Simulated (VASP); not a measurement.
# NaSe (Fm-3m) in VASP: notebook

Runs on NaSe. Level: PBEsol. Tasks: single point.

All numbers are computed with VASP 6.6.1; they aren't measurements. Logs are shortened: lines on timing, memory, paths and dates and some standing lists are left out, and cuts for length are marked.

## 1. The cell of the first run

It takes space group Fm-3m (No. 225, cubic). Conventional cell: a = 5.780 Å, b = 5.780 Å, c = 5.780 Å, α = 90.00°, β = 90.00°, γ = 90.00°. Within 3.8 Å of Na (site symmetry m-3m) lie 6 Se at 2.89 Å. Se (site symmetry m-3m) has 6 Na at 2.89 Å within 3.8 Å.

## 2. Single point, PBEsol

Contents of INCAR:

```
SYSTEM = NaSe
  PREC = Accurate
  ENCUT = 520
  EDIFF = 1E-7
  ISMEAR = -1
  SIGMA = 0.01
  LREAL = .FALSE.
  LASPH = .TRUE.
  NELM = 80
  ALGO = Normal
  ISIF = 2
  LWAVE = .FALSE.
  LCHARG = .FALSE.
  GGA = PS
  NBANDS = 14
```

Contents of KPOINTS:

```
regular mesh
0
G
  7 7 7
  0 0 0
```

Contents of POSCAR:

```
NaSe
1.0
    0.0000000000      2.8899617209      2.8899617209
    2.8899617209      0.0000000000      2.8899617209
    2.8899617209      2.8899617209      0.0000000000
Na Se
1 1
Direct
    0.0000000000      0.0000000000      0.0000000000
    0.5000000000      0.5000000000      0.5000000000
```

Potentials or basis: VASP PAW PBE potentials, release 64 (Na_pv, Se).

Command:

```
cat potpaw_PBE.64/Na_pv/POTCAR potpaw_PBE.64/Se/POTCAR > POTCAR
mpirun -np 1 vasp_std > vasp.out
```

OUTCAR:

```text
SYSTEM = NaSe
   PREC = Accurate
   ENCUT = 520
   EDIFF = 1E-7
   ISMEAR = -1
   LREAL = .FALSE.
   LASPH = .TRUE.
   NELM = 80
   ISIF = 2
   GGA = PS

 ion  position               nearest neighbor table
   1  0.000  0.000  0.000-
   2  0.500  0.500  0.500-

  LATTYP: Found a face centered cubic cell.
 ALAT       =     5.7799234418

  Lattice vectors:

 A1 = (   0.0000000000,   2.8899617209,   2.8899617209)
 A2 = (   2.8899617209,   0.0000000000,   2.8899617209)
 A3 = (   2.8899617209,   2.8899617209,   0.0000000000)

Analysis of symmetry for initial positions (statically):
=====================================================================
 Subroutine PRICEL returns:
 Original cell was already a primitive cell.

 Routine SETGRP: Setting up the symmetry group for a
 face centered cubic supercell.

 Subroutine GETGRP returns: Found 48 space group operations
 (whereof 48 operations were pure point group operations)
 out of a pool of 48 trial point group operations.

The static configuration has the point symmetry O_h .

Analysis of symmetry for dynamics (positions and initial velocities):
=====================================================================
 Subroutine PRICEL returns:
 Original cell was already a primitive cell.

 Routine SETGRP: Setting up the symmetry group for a
 face centered cubic supercell.

 Subroutine GETGRP returns: Found 48 space group operations
 (whereof 48 operations were pure point group operations)
 out of a pool of 48 trial point group operations.

The dynamic configuration has the point symmetry O_h .

 Subroutine INISYM returns: Found 48 space group operations
 (whereof 48 operations are pure point group operations),
 and found     1 'primitive' translations

----------------------------------------------------------------------------------------

                                     Primitive cell

  volume of cell :      48.2732

  direct lattice vectors                    reciprocal lattice vectors
     0.000000000  2.889961721  2.889961721    -0.173012672  0.173012672  0.173012672
     2.889961721  0.000000000  2.889961721     0.173012672 -0.173012672  0.173012672
     2.889961721  2.889961721  0.000000000     0.173012672  0.173012672 -0.173012672

  length of vectors
     4.087023060  4.087023060  4.087023060     0.299666739  0.299666739  0.299666739

  position of ions in fractional coordinates (direct lattice)
     0.000000000  0.000000000  0.000000000
     0.500000000  0.500000000  0.500000000

  ion indices of the primitive-cell ions
   primitive index   ion index
                 1           1
                 2           2

----------------------------------------------------------------------------------------

 KPOINTS: regular mesh

Automatic generation of k-mesh.
 Grid dimensions read from file:
 generate k-points for:    7    7    7

 Generating k-lattice:

  Cartesian coordinates                     Fractional coordinates (reciprocal lattice)
    -0.024716096  0.024716096  0.024716096     0.142857143  0.000000000  0.000000000
     0.024716096 -0.024716096  0.024716096     0.000000000  0.142857143  0.000000000
     0.024716096  0.024716096 -0.024716096     0.000000000  0.000000000  0.142857143

  Length of vectors
     0.042809534  0.042809534  0.042809534

  Shift w.r.t. Gamma in fractional coordinates (k-lattice)
     0.000000000  0.000000000  0.000000000

 Subroutine IBZKPT returns following result:
 ===========================================

 Found     20 irreducible k-points:

 Following reciprocal coordinates:
            Coordinates               Weight
  0.000000  0.000000  0.000000      1.000000
  0.142857  0.000000  0.000000      8.000000
  0.285714  0.000000  0.000000      8.000000
  0.428571  0.000000  0.000000      8.000000
  0.142857  0.142857  0.000000      6.000000
  0.285714  0.142857  0.000000     24.000000
[... 12 lines left out ...]
 -0.428571  0.428571  0.142857     24.000000
 -0.285714  0.428571  0.142857     24.000000
   k-points           NKPTS =     20   k-points in BZ     NKDIM =     20   number of bands    NBANDS=     14
   number of dos      NEDOS =    301   number of ions     NIONS =      2
   total plane-waves  NPLWV =  27000
   dimension x,y,z NGX =    30 NGY =   30 NGZ =   30
   dimension x,y,z NGXF=    60 NGYF=   60 NGZF=   60
   ions per type =               1   1
   NGX,Y,Z   is equivalent  to a cutoff of  12.20, 12.20, 12.20 a.u.
   NGXF,Y,Z  is equivalent  to a cutoff of  24.41, 24.41, 24.41 a.u.
 SYSTEM =  NaSe
   PREC   = accura    normal or accurate (medium, high low for compatibility)
   ISTART =      0    job   : 0-new  1-cont  2-samecut
   ICHARG =      2    charge: 1-file 2-atom 10-const
   ISPIN  =      1    spin polarized calculation?
   LNONCOLLINEAR =      F non collinear calculations
   LSORBIT =      F    spin-orbit coupling
   LASPH  =      T    aspherical Exc in radial PAW
   ENCUT  =  520.0 eV  38.22 Ry    6.18 a.u.   7.60  7.60  7.60*2*pi/ulx,y,z
   NELM   =     80;   NELMIN=  2; NELMDL= -5     # of ELM steps
   EDIFF  = 0.1E-06   stopping-criterion for ELM
   LREAL  =      F    real-space projection
   EDIFFG = 0.1E-05   stopping-criterion for IOM
   NSW    =      0    number of steps for IOM
   IBRION =     -1    ionic relax: 0-MD 1-quasi-New 2-CG
   NFREE  =      0    steps in history (QN), initial steepest desc. (CG)
   ISIF   =      2    stress and relaxation
   ISYM   =      2    0-nonsym 1-usesym 2-fastsym
   POTIM  = 0.5000    time-step for ionic-motion
   TEBEG  =    0.0;   TEEND  =   0.0 temperature during run
   PSTRESS=    0.0 pullay stress
   NELECT =      13.0000    total number of electrons
   NUPDOWN=      -1.0000    fix difference up-down
   EMIN   =  10.00;   EMAX   =-10.00  energy-range for DOS
   EFERMI =   0.00;   METHOD = LEGACY
   ISMEAR =    -1;   SIGMA  =   0.01  broadening in eV -4-tet -1-fermi 0-gaus
   EFERMI_NEDOS =   21; number of points for ismear=-14 and -15
   IALGO  =     38    algorithm
   IMIX   =      4    mixing-type and parameters
     AMIX     =   0.40;   BMIX     =  1.00
     AMIX_MAG =   1.60;   BMIX_MAG =  1.00
  volume/ion in A,a.u.               =      24.14       162.88
  Fermi-wavevector in a.u.,A,eV,Ry     =   1.057192  1.997803 15.206618  1.117655
  Thomas-Fermi vector in A             =   2.192456
   LORBIT       =      0    0 simple, 1 ext, 2 COOP (PROOUT), +10 PAW based schemes
   GGA     = PS    functional components
   LHFCALC =     F    Hartree Fock is set to
   AEXX    =    0.0000 exact exchange contribution
   IVDW    =     0    specifies the selected vdW correction
   LEPSILON=     F    determine dielectric tensor
   LRPA    =     F    only Hartree local field effects (RPA)
 non-spin polarized calculation
  energy-cutoff  :      520.00
  volume of cell :       48.27
 maximum number of plane-waves:      1315
   NGX = 15   NGY = 15   NGZ = 15

 number of electron      12.9999995 magnetization

 Free energy of the ion-electron system (eV)
  ---------------------------------------------------
  ext. energy  EPLUGINS =         0.00000000
  ---------------------------------------------------
  free energy    TOTEN  =        -5.96158931 eV

  energy without entropy =       -5.95987181  energy(sigma->0) =       -5.96073056

 E-fermi :   0.5425     XC(G=0):  -8.6862

 val. band max:        0.5048728268   @ k =   0.4286   0.2857   0.1429
 cond. band min:       0.5459092459   @ k =  -0.1429   0.1429   0.0000
 fundamental gap:      0.0410364192
 Fermi energy:         0.5425292405

 k-point     1 :       0.0000    0.0000    0.0000
  band No.  band energies     occupation
      1     -21.3138      2.00000
      2     -21.3138      2.00000
      3     -21.3138      2.00000
      4     -11.1184      2.00000
      5       1.0939      0.00000
      6       1.0939      0.00000
      7       1.0939      0.00000
      8       4.7612      0.00000
      9       9.3694      0.00000
     10       9.3694      0.00000
     11       9.3694      0.00000
     12      11.8659      0.00000
     13      11.8659      0.00000
     14      12.2589      0.00000

 k-point     2 :       0.1429    0.0000    0.0000
  band No.  band energies     occupation
      1     -21.3186      2.00000
      2     -21.3141      2.00000
      3     -21.3141      2.00000
      4     -11.0155      2.00000
      5       0.2260      2.00000
      6       0.9991      0.00000
      7       0.9991      0.00000
      8       5.5876      0.00000
      9       8.8517      0.00000
     10       9.6468      0.00000
     11       9.6468      0.00000
     12      11.4161      0.00000
     13      11.4161      0.00000
     14      13.4769      0.00000

 k-point     3 :       0.2857    0.0000    0.0000
  band No.  band energies     occupation
      1     -21.3294      2.00000
      2     -21.3148      2.00000
      3     -21.3148      2.00000
      4     -10.7672      2.00000
      5      -1.1137      2.00000
      6       0.8024      0.00000
      7       0.8024      0.00000
      8       6.1700      0.00000
      9       9.4702      0.00000
     10       9.6029      0.00000
     11       9.6029      0.00000
     12      11.9958      0.00000
     13      11.9958      0.00000
     14      13.0906      0.00000
[... 256 lines left out ...]
 k-point    19 :      -0.4286    0.4286    0.1429
  band No.  band energies     occupation
      1     -21.3305      2.00000
      2     -21.3229      2.00000
      3     -21.3210      2.00000
      4     -10.4068      2.00000
      5      -1.4624      2.00000
      6      -0.3810      2.00000
      7      -0.0717      2.00000
      8       6.9875      0.00000
      9       7.2791      0.00000
     10       9.9892      0.00000
     11      11.7354      0.00000
     12      13.7718      0.00000
     13      14.8802      0.00000
     14      16.1756      0.00000

 k-point    20 :      -0.2857    0.4286    0.1429
  band No.  band energies     occupation
      1     -21.3276      2.00000
      2     -21.3274      2.00000
      3     -21.3204      2.00000
      4     -10.3806      2.00000
      5      -1.1249      2.00000
      6      -1.0245      2.00000
      7      -0.0390      2.00000
      8       7.3828      0.00000
      9       8.5481      0.00000
     10       9.4795      0.00000
     11      10.3618      0.00000
     12      13.6062      0.00000
     13      14.2139      0.00000
     14      16.8040      0.00000

------------------------ aborting loop because EDIFF is reached ----------------------------------------

  FORCE on cell =-STRESS in cart. coord.  units (eV):
  Direction    XX          YY          ZZ          XY          YZ          ZX
  --------------------------------------------------------------------------------------
  -------------------------------------------------------------------------------------
  Total        0.1967718      0.1967718      0.1967718     -0.0000000      0.0000000     -0.0000000
  in kB        6.5308118      6.5308118      6.5308118     -0.0000000      0.0000000     -0.0000000
  external PRESSURE =       6.5308118 kB  Pullay stress =       0.0000000 kB

 VOLUME and BASIS-vectors are now :
 -----------------------------------------------------------------------------
  energy-cutoff  :      520.00
  volume of cell :       48.27
      direct lattice vectors                 reciprocal lattice vectors
     0.000000000  2.889961721  2.889961721    -0.173012672  0.173012672  0.173012672
     2.889961721  0.000000000  2.889961721     0.173012672 -0.173012672  0.173012672
     2.889961721  2.889961721  0.000000000     0.173012672  0.173012672 -0.173012672

 POSITION                                       TOTAL-FORCE (eV/Angst)
 -----------------------------------------------------------------------------------
      0.00000      0.00000      0.00000        -0.000000      0.000000      0.000000
      2.88996      2.88996      2.88996         0.000000     -0.000000     -0.000000
 -----------------------------------------------------------------------------------
    total drift:                               -0.000000      0.000000      0.000000

  FREE ENERGIE OF THE ION-ELECTRON SYSTEM (eV)
  ---------------------------------------------------
  free  energy   TOTEN  =        -5.9615893104 eV

  energy  without entropy=       -5.9598718058  energy(sigma->0) =       -5.96073056
```

It took 15 s on 1 thread of Intel Xeon Platinum 8375C at 2.90GHz (Ice Lake), shared host; peak memory 0.16 GiB.

Results:

- Free energy: -5.9616 eV
- Pressure: 0.7 GPa
- Band gap on the k mesh: zero (an odd number of electrons rules out a gap without spin polarisation)

Levels at points of the mesh, in eV from the Fermi level:
```
           k point  band 5  band 6  band 7  band 8  band 9  band 10
(0.00, 0.00, 0.00)    0.55    0.55    0.55    4.22    8.83     8.83
```

Caveat: the PAW data sets were made with another functional, which shifts forces and pressure a little.

## 3. Single point, PBEsol

This run uses another cell than the first one, of 24.81 Å³/atom.

Contents of INCAR:

```
PREC     = Accurate       # precision mode
ENCUT    = 520            # plane-wave cutoff, eV
EDIFF    = 1E-6           # SCF threshold, eV
ISMEAR   = -1             # smearing method
SIGMA    = 0.01           # smearing width, eV
LREAL    = False          # projectors in reciprocal space
LASPH    = True           # aspherical terms in the spheres
NELM     = 80             # most SCF steps
ALGO     = Normal         # electronic algorithm
ISIF     = 2              # what is computed and relaxed
LWAVE    = False          # write WAVECAR
LCHARG   = False          # write CHGCAR
GGA      = PS             # functional
NBANDS   = 14             # bands
```

Contents of KPOINTS:

```
Automatic mesh
0
Gamma
  7 7 7
```

Contents of POSCAR:

```
NaSe
1.0
    0.0000000000      2.9164766122      2.9164766122
    2.9164766122      0.0000000000      2.9164766122
    2.9164766122      2.9164766122      0.0000000000
Na Se
1 1
Direct
    0.0000000000      0.0000000000      0.0000000000
    0.5000000000      0.5000000000      0.5000000000
```

Potentials or basis: VASP PAW PBE potentials, release 64 (Na_pv, Se).

Command:

```
cat potpaw_PBE.64/Na_pv/POTCAR potpaw_PBE.64/Se/POTCAR > POTCAR
mpirun -np 1 vasp_std > vasp.out
```

Run time: 14 s. Hardware: 1 thread of Intel Xeon Platinum 8375C at 2.90GHz (Ice Lake), shared host; peak memory 0.16 GiB.

Results (log left out):

* Free energy: -5.9639 eV
* Pressure: -0.1 GPa
* Band gap on the k mesh: zero (an odd number of electrons rules out a gap without spin polarisation)

Levels at points of the mesh, in eV from the Fermi level:
```
           k point  band 3  band 4  band 5  band 6  band 7  band 8  band 9  band 10  band 11  band 12
(0.00, 0.00, 0.00)  -21.88  -11.59    0.52    0.52    0.52    4.09    8.80     8.80     8.80    11.24
```

Caveat: the PAW data sets were made with another functional, which shifts forces and pressure a little.

## 4. Single point, PBEsol

This run uses another cell than the first one, of 25.48 Å³/atom.

Contents of INCAR:

```
SYSTEM = NaSe
  ALGO = Normal
  EDIFF = 1E-6
  ENCUT = 520
  GGA = PS
  ISIF = 2
  ISMEAR = -1
  LASPH = .True.
  LCHARG = .False.
  LREAL = .False.
  LWAVE = .False.
  NBANDS = 14
  NELM = 60
  PREC = Accurate
  SIGMA = 0.01
```

Contents of KPOINTS:

```
k-points
0
Gamma
  7 7 7
  0 0 0
```

Contents of POSCAR:

```
NaSe
1.0
    0.0000000000      2.9425179599      2.9425179599
    2.9425179599      0.0000000000      2.9425179599
    2.9425179599      2.9425179599      0.0000000000
Na Se
1 1
Direct
    0.0000000000      0.0000000000      0.0000000000
    0.5000000000      0.5000000000      0.5000000000
```

Command:

```
cat potpaw_PBE.64/Na_pv/POTCAR potpaw_PBE.64/Se/POTCAR > POTCAR
mpirun -np 1 vasp_std > vasp.out
```

Run time: 15 s. Hardware: 1 thread of Intel Xeon Platinum 8375C at 2.90GHz (Ice Lake), shared host; peak memory 0.17 GiB.

It converged, with:

```yaml
Free_energy: -5.9605 eV
Pressure: -0.7 GPa
Band_gap_on_the_k_mesh: zero (an odd number of electrons rules out a gap without spin polarisation)
```

Levels at points of the mesh, in eV from the Fermi level:
```tsv
k point	band 3	band 4	band 5	band 6	band 7	band 8	band 9	band 10	band 11	band 12
(0.00, 0.00, 0.00)	-21.91	-11.52	0.50	0.50	0.50	3.96	8.77	8.77	8.77	11.17
```

Caveat: the PAW data sets were made with another functional, which shifts forces and pressure a little.

## 5. Overview

| cell | gap on the mesh (eV) | pressure (GPa) |
| --- | --- | --- |
| a = 4.087 Å, angles 60.0°, 2 atoms | none | 0.7 |
| a = 4.125 Å, angles 60.0°, 2 atoms | none | -0.1 |
| a = 4.161 Å, angles 60.0°, 2 atoms | none | -0.7 |

Alike in all rows: task single point; level PBEsol; potentials or basis VASP PAW PBE potentials, release 64 (Na_pv, Se); no spin polarisation; k mesh 7 × 7 × 7; cutoff (eV) 520; smearing fermi-dirac 0.01 eV.

Caveats: the PAW data sets were made with another functional, which shifts forces and pressure a little.

Total energies depend on the potentials used, so only differences within one code and one set of settings carry meaning.

The gap in the log of VASP goes by the Fermi energy; the results here count the filled bands.